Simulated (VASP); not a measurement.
# P2W (Cmc2_1) in VASP: relaxation of the atoms with r2SCAN

Aim: the relaxation of the atoms of P2W with r2SCAN.

All numbers are computed with VASP 6.6.1; they aren't measurements. Logs are shortened: lines on timing, memory, paths and dates and some standing lists are left out, and cuts for length are marked.

**1. The cell of the first run**

Symmetry: Cmc2_1, No. 36, orthorhombic system. Conventional cell: a = 3.147 Å, b = 11.096 Å, c = 4.945 Å, α = 90.00°, β = 90.00°, γ = 90.00°. Within 2.8 Å of P (site symmetry m) lie 1 P at 2.14 Å and 4 W at 2.47 to 2.48 Å. Within 2.8 Å of P (site symmetry m) lie 1 P at 2.14 Å and 3 W at 2.48 Å. Within 3.3 Å of W (site symmetry m) lie 7 P at 2.47 to 2.48 Å and 4 W at 3.15 to 3.22 Å.

**2. Relaxation of the atoms, r2SCAN**

POSCAR

```
P2W
1.0
    3.1468800000      0.0000000000      0.0000000000
    1.5734400000     -5.5481790000      0.0000000000
    0.0000000000      0.0000000000     -4.9448840000
P W
4 2
Direct
    0.4299000000      0.1402000000      0.8833000000
    0.5701000000      0.8598000000      0.3833000000
    0.2980000000      0.4040000000      0.1997000000
    0.7020000000      0.5960000000      0.6997000000
    0.0931400000      0.8137200000      0.0000000000
    0.9068600000      0.1862800000      0.5000000000
```

INCAR.step1

```
ALGO = Normal ; EDIFF = 1E-4
ENCUT = 520 ; GGA = PE
ISMEAR = -1 ; KPAR = 2
LASPH = T ; LCHARG = F
LREAL = F ; LWAVE = T
NELM = 80 ; PREC = Accurate
SIGMA = 0.0474
```

INCAR.step2

```
ALGO = Normal ; EDIFF = 1E-7
EDIFFG = -0.03 ; ENCUT = 520
IBRION = 2 ; ISIF = 2
ISMEAR = -1 ; ISTART = 1
KPAR = 2 ; LASPH = T
LCHARG = F ; LMIXTAU = T
LREAL = F ; LWAVE = F
METAGGA = R2SCAN ; NELM = 80
NSW = 80 ; PREC = Accurate
SIGMA = 0.0474
```

KPOINTS

```
k-points
0
Gamma
  6 6 4
```

Potentials or basis: VASP PAW PBE potentials, release 64 (P, W_sv).

Command:

```bash
$ cat potpaw_PBE.64/P/POTCAR potpaw_PBE.64/W_sv/POTCAR > POTCAR
$ cp INCAR.step1 INCAR
$ mpirun -np 2 vasp_std > vasp.out
$ cp INCAR.step2 INCAR
$ mpirun -np 2 vasp_std > vasp.out
```

OUTCAR:

```text
EDIFF = 1E-7
   EDIFFG = -0.03
   ENCUT = 520
   IBRION = 2
   ISIF = 2
   ISMEAR = -1
   ISTART = 1
   LASPH = T
   LREAL = F
   METAGGA = R2SCAN
   NELM = 80
   NSW = 80
   PREC = Accurate

 ion  position               nearest neighbor table
   1  0.430  0.140  0.883-   3 2.14   5 2.47   5 2.47   6 2.48   6 2.48   2 2.92   2 2.92
   2  0.570  0.860  0.383-   4 2.14   6 2.47   6 2.47   5 2.48   5 2.48   1 2.92   1 2.92
   3  0.298  0.404  0.200-   1 2.14   6 2.48   6 2.48   5 2.48
   4  0.702  0.596  0.700-   2 2.14   5 2.48   5 2.48   6 2.48
   5  0.093  0.814  0.000-   1 2.47   1 2.47   2 2.48   2 2.48   4 2.48   4 2.48   3 2.48   6 3.22
                             6 3.22
   6  0.907  0.186  0.500-   2 2.47   2 2.47   1 2.48   1 2.48   3 2.48   3 2.48   4 2.48   5 3.22
                             5 3.22

  LATTYP: Found a base centered orthorhombic cell.
 ALAT       =     3.1468800000
 B/A-ratio  =     3.5261458969
 C/A-ratio  =     1.5713608399

  Lattice vectors:

 A1 = (   1.5734400000,   5.5481790000,   0.0000000000)
 A2 = (   1.5734400000,  -5.5481790000,   0.0000000000)
 A3 = (   0.0000000000,   0.0000000000,  -4.9448840000)

Analysis of symmetry for initial positions (statically):
=====================================================================
 Subroutine PRICEL returns:
 Original cell was already a primitive cell.

 Routine SETGRP: Setting up the symmetry group for a
 base centered orthorhombic supercell.

 Subroutine GETGRP returns: Found  4 space group operations
 (whereof  2 operations were pure point group operations)
 out of a pool of  8 trial point group operations.

The static configuration has the point symmetry C_1h.
 The point group associated with its full space group is C_2v.

Analysis of symmetry for dynamics (positions and initial velocities):
=====================================================================
 Subroutine PRICEL returns:
 Original cell was already a primitive cell.

 Routine SETGRP: Setting up the symmetry group for a
 base centered orthorhombic supercell.

 Subroutine GETGRP returns: Found  4 space group operations
 (whereof  2 operations were pure point group operations)
 out of a pool of  8 trial point group operations.

The dynamic configuration has the point symmetry C_1h.
 The point group associated with its full space group is C_2v.

 Subroutine INISYM returns: Found  4 space group operations
 (whereof  2 operations are pure point group operations),
 and found     1 'primitive' translations

----------------------------------------------------------------------------------------

                                     Primitive cell

  volume of cell :      86.3350

  direct lattice vectors                    reciprocal lattice vectors
     3.146880000  0.000000000  0.000000000     0.317775066  0.090119659  0.000000000
     1.573440000 -5.548179000  0.000000000     0.000000000 -0.180239318  0.000000000
     0.000000000  0.000000000 -4.944884000     0.000000000  0.000000000 -0.202229213

  length of vectors
     3.146880000  5.766975260  4.944884000     0.330306745  0.180239318  0.202229213

  position of ions in fractional coordinates (direct lattice)
     0.429900000  0.140200000  0.883300000
     0.570100000  0.859800000  0.383300000
     0.298000000  0.404000000  0.199700000
     0.702000000  0.596000000  0.699700000
     0.093140000  0.813720000  0.000000000
     0.906860000  0.186280000  0.500000000

  ion indices of the primitive-cell ions
   primitive index   ion index
                 1           1
                 2           2
                 3           3
                 4           4
                 5           5
                 6           6

----------------------------------------------------------------------------------------

 KPOINTS: k-points

Automatic generation of k-mesh.
 Grid dimensions read from file:
 generate k-points for:    6    6    4

 Generating k-lattice:

  Cartesian coordinates                     Fractional coordinates (reciprocal lattice)
     0.052962511  0.015019943  0.000000000     0.166666667 -0.000000000  0.000000000
     0.000000000 -0.030039886  0.000000000     0.000000000  0.166666667  0.000000000
     0.000000000  0.000000000 -0.050557303     0.000000000  0.000000000  0.250000000

  Length of vectors
     0.055051124  0.030039886  0.050557303

  Shift w.r.t. Gamma in fractional coordinates (k-lattice)
     0.000000000  0.000000000  0.000000000

 Subroutine IBZKPT returns following result:
 ===========================================

 Found     39 irreducible k-points:

 Following reciprocal coordinates:
            Coordinates               Weight
  0.000000  0.000000  0.000000      1.000000
  0.166667  0.000000  0.000000      4.000000
  0.333333  0.000000  0.000000      4.000000
  0.500000  0.000000  0.000000      2.000000
  0.000000  0.166667  0.000000      2.000000
  0.333333  0.166667  0.000000      2.000000
[... 16 lines left out ...]
  0.000000  0.333333  0.250000      4.000000
 -0.333333  0.333333  0.250000      4.000000
 [... further k-points ...]
   k-points           NKPTS =     39   k-points in BZ     NKDIM =     39   number of bands    NBANDS=     28
   number of dos      NEDOS =    301   number of ions     NIONS =      6
   total plane-waves  NPLWV =  46080
   dimension x,y,z NGX =    24 NGY =   48 NGZ =   40
   dimension x,y,z NGXF=    48 NGYF=   96 NGZF=   80
   ions per type =               4   2
   NGX,Y,Z   is equivalent  to a cutoff of  12.68, 13.84, 13.45 a.u.
   NGXF,Y,Z  is equivalent  to a cutoff of  25.36, 27.67, 26.90 a.u.
 SYSTEM =  unknown system
   PREC   = accura    normal or accurate (medium, high low for compatibility)
   ISTART =      1    job   : 0-new  1-cont  2-samecut
   ICHARG =      0    charge: 1-file 2-atom 10-const
   ISPIN  =      1    spin polarized calculation?
   LNONCOLLINEAR =      F non collinear calculations
   LSORBIT =      F    spin-orbit coupling
   LASPH  =      T    aspherical Exc in radial PAW
   ENCUT  =  520.0 eV  38.22 Ry    6.18 a.u.   5.85 10.72  9.19*2*pi/ulx,y,z
   NELM   =     80;   NELMIN=  2; NELMDL=  0     # of ELM steps
   EDIFF  = 0.1E-06   stopping-criterion for ELM
   LREAL  =      F    real-space projection
   EDIFFG = -.3E-01   stopping-criterion for IOM
   NSW    =     80    number of steps for IOM
   IBRION =      2    ionic relax: 0-MD 1-quasi-New 2-CG
   NFREE  =      1    steps in history (QN), initial steepest desc. (CG)
   ISIF   =      2    stress and relaxation
   ISYM   =      2    0-nonsym 1-usesym 2-fastsym
   POTIM  = 0.5000    time-step for ionic-motion
   TEBEG  =    0.0;   TEEND  =   0.0 temperature during run
   PSTRESS=    0.0 pullay stress
   NELECT =      48.0000    total number of electrons
   NUPDOWN=      -1.0000    fix difference up-down
   EMIN   =  10.00;   EMAX   =-10.00  energy-range for DOS
   EFERMI =   0.00;   METHOD = LEGACY
   ISMEAR =    -1;   SIGMA  =   0.05  broadening in eV -4-tet -1-fermi 0-gaus
   EFERMI_NEDOS =   21; number of points for ismear=-14 and -15
   IALGO  =     38    algorithm
   IMIX   =      4    mixing-type and parameters
     AMIX     =   0.40;   BMIX     =  1.00
     AMIX_MAG =   1.60;   BMIX_MAG =  1.00
  volume/ion in A,a.u.               =      14.39        97.10
  Fermi-wavevector in a.u.,A,eV,Ry     =   1.346149  2.543852 24.655334  1.812116
  Thomas-Fermi vector in A             =   2.474004
   LORBIT       =      0    0 simple, 1 ext, 2 COOP (PROOUT), +10 PAW based schemes
   METAGGA = R2SCAN    functional components
   LHFCALC =     F    Hartree Fock is set to
   AEXX    =    0.0000 exact exchange contribution
   IVDW    =     0    specifies the selected vdW correction
   LEPSILON=     F    determine dielectric tensor
   LRPA    =     F    only Hartree local field effects (RPA)
 conjugate gradient relaxation of ions
 non-spin polarized calculation
  energy-cutoff  :      520.00
  volume of cell :       86.33
 maximum number of plane-waves:      2346
   NGX = 11   NGY = 21   NGZ = 19

--------------------------------------- Ionic step        1  -------------------------------------------

 number of electron      48.0000008 magnetization

 Free energy of the ion-electron system (eV)
  ---------------------------------------------------
  ext. energy  EPLUGINS =         0.00000000
  ---------------------------------------------------
  free energy    TOTEN  =      -140.97460407 eV

  energy without entropy =     -140.96609591  energy(sigma->0) =     -140.97034999

------------------------ aborting loop because EDIFF is reached ----------------------------------------

  FORCE on cell =-STRESS in cart. coord.  units (eV):
  Direction    XX          YY          ZZ          XY          YZ          ZX
  --------------------------------------------------------------------------------------
  -------------------------------------------------------------------------------------
  Total        3.4829021      2.7176625      2.5420418      0.0000000      0.0000000      0.0000000
  in kB       64.6346037     50.4335283     47.1744150      0.0000000      0.0000000      0.0000000
  external PRESSURE =      54.0808490 kB  Pullay stress =       0.0000000 kB
[... 105 lines left out ...]
  energy  without entropy=     -140.9670348962  energy(sigma->0) =     -140.97118037

--------------------------------------- Ionic step        4  -------------------------------------------

 number of electron      48.0000007 magnetization

 Free energy of the ion-electron system (eV)
  ---------------------------------------------------
  ext. energy  EPLUGINS =         0.00000000
  ---------------------------------------------------
  free energy    TOTEN  =      -140.97541309 eV

  energy without entropy =     -140.96722047  energy(sigma->0) =     -140.97131678

 E-fermi :  10.8053     XC(G=0): -13.1058

 val. band max:       10.7818975798   @ k =  -0.1667   0.3333   0.0000
 cond. band min:      10.8076324266   @ k =   0.3333   0.0000   0.0000
 fundamental gap:      0.0257348468
 Fermi energy:        10.8052669332

 k-point     1 :       0.0000    0.0000    0.0000
  band No.  band energies     occupation
      1     -65.2167      2.00000
      2     -65.2083      2.00000
      3     -28.9080      2.00000
      4     -28.9040      2.00000
      5     -28.8866      2.00000
      6     -28.8485      2.00000
[... 733 lines left out ...]
     27      13.5517      0.00000
     28      14.0783      0.00000

 [... further k-points ...]

------------------------ aborting loop because EDIFF is reached ----------------------------------------

  FORCE on cell =-STRESS in cart. coord.  units (eV):
  Direction    XX          YY          ZZ          XY          YZ          ZX
  --------------------------------------------------------------------------------------
  -------------------------------------------------------------------------------------
  Total        3.4921423      2.7486942      2.6995338      0.0000000      0.0000000      0.0000000
  in kB       64.8060814     51.0094044     50.0971016      0.0000000      0.0000000      0.0000000
  external PRESSURE =      55.3041958 kB  Pullay stress =       0.0000000 kB
[... 21 lines left out ...]
  FREE ENERGIE OF THE ION-ELECTRON SYSTEM (eV)
  ---------------------------------------------------
  free  energy   TOTEN  =      -140.9754130904 eV

  energy  without entropy=     -140.9672204653  energy(sigma->0) =     -140.97131678

 reached required accuracy - stopping structural energy minimisation
```

Wall time 4.4 min (2 MPI ranks of Intel Xeon Platinum 8488C (Sapphire Rapids), shared host); peak memory 0.25 GiB.

What came out:

| Item | Value |
| --- | --- |
| Free energy | -140.9754 eV |
| Energy gained by relaxing | 0.1 meV/atom |
| Ionic steps | 4 |
| Pressure after relaxing | 5.5 GPa |
| Largest force after relaxing | 0.009 eV/Å |
| Band gap on the k mesh | zero (bands 24 and 25 overlap by 0.38 eV) |

Forces on the atoms (eV/Å):
```
P    0.000  0.005  0.000
P    0.000 -0.005  0.000
P    0.000  0.006 -0.002
P    0.000 -0.006 -0.002
W    0.000  0.009  0.002
W    0.000 -0.009  0.002
```

Stress tensor (GPa, compression positive):
```
6.48 0.00 0.00
0.00 5.10 0.00
0.00 0.00 5.01
```

The path:
```
step  energy change (eV)  largest force (eV/Å)  pressure (GPa)
   1              0.0000                0.1195            5.41
   2             -0.0007                0.0540            5.50
   3             -0.0007                0.0335            5.48
   4             -0.0008                0.0091            5.53
```

Final structure:
```
P W
1.0
     3.14688    0.00000    0.00000
     1.57344   -5.54818    0.00000
     0.00000    0.00000   -4.94488
P W
4 2
Direct
  0.42987 0.14027 0.88342
  0.57013 0.85973 0.38342
  0.29845 0.40310 0.19916
  0.70155 0.59690 0.69916
  0.09304 0.81393 0.00042
  0.90696 0.18607 0.50042
```

Caveat: the PAW data sets were made with another functional, which shifts forces and pressure a little; spin-orbit coupling is left out, which moves the levels of the heavy elements.

The gap in the log of VASP goes by the Fermi energy; the results here count the filled bands.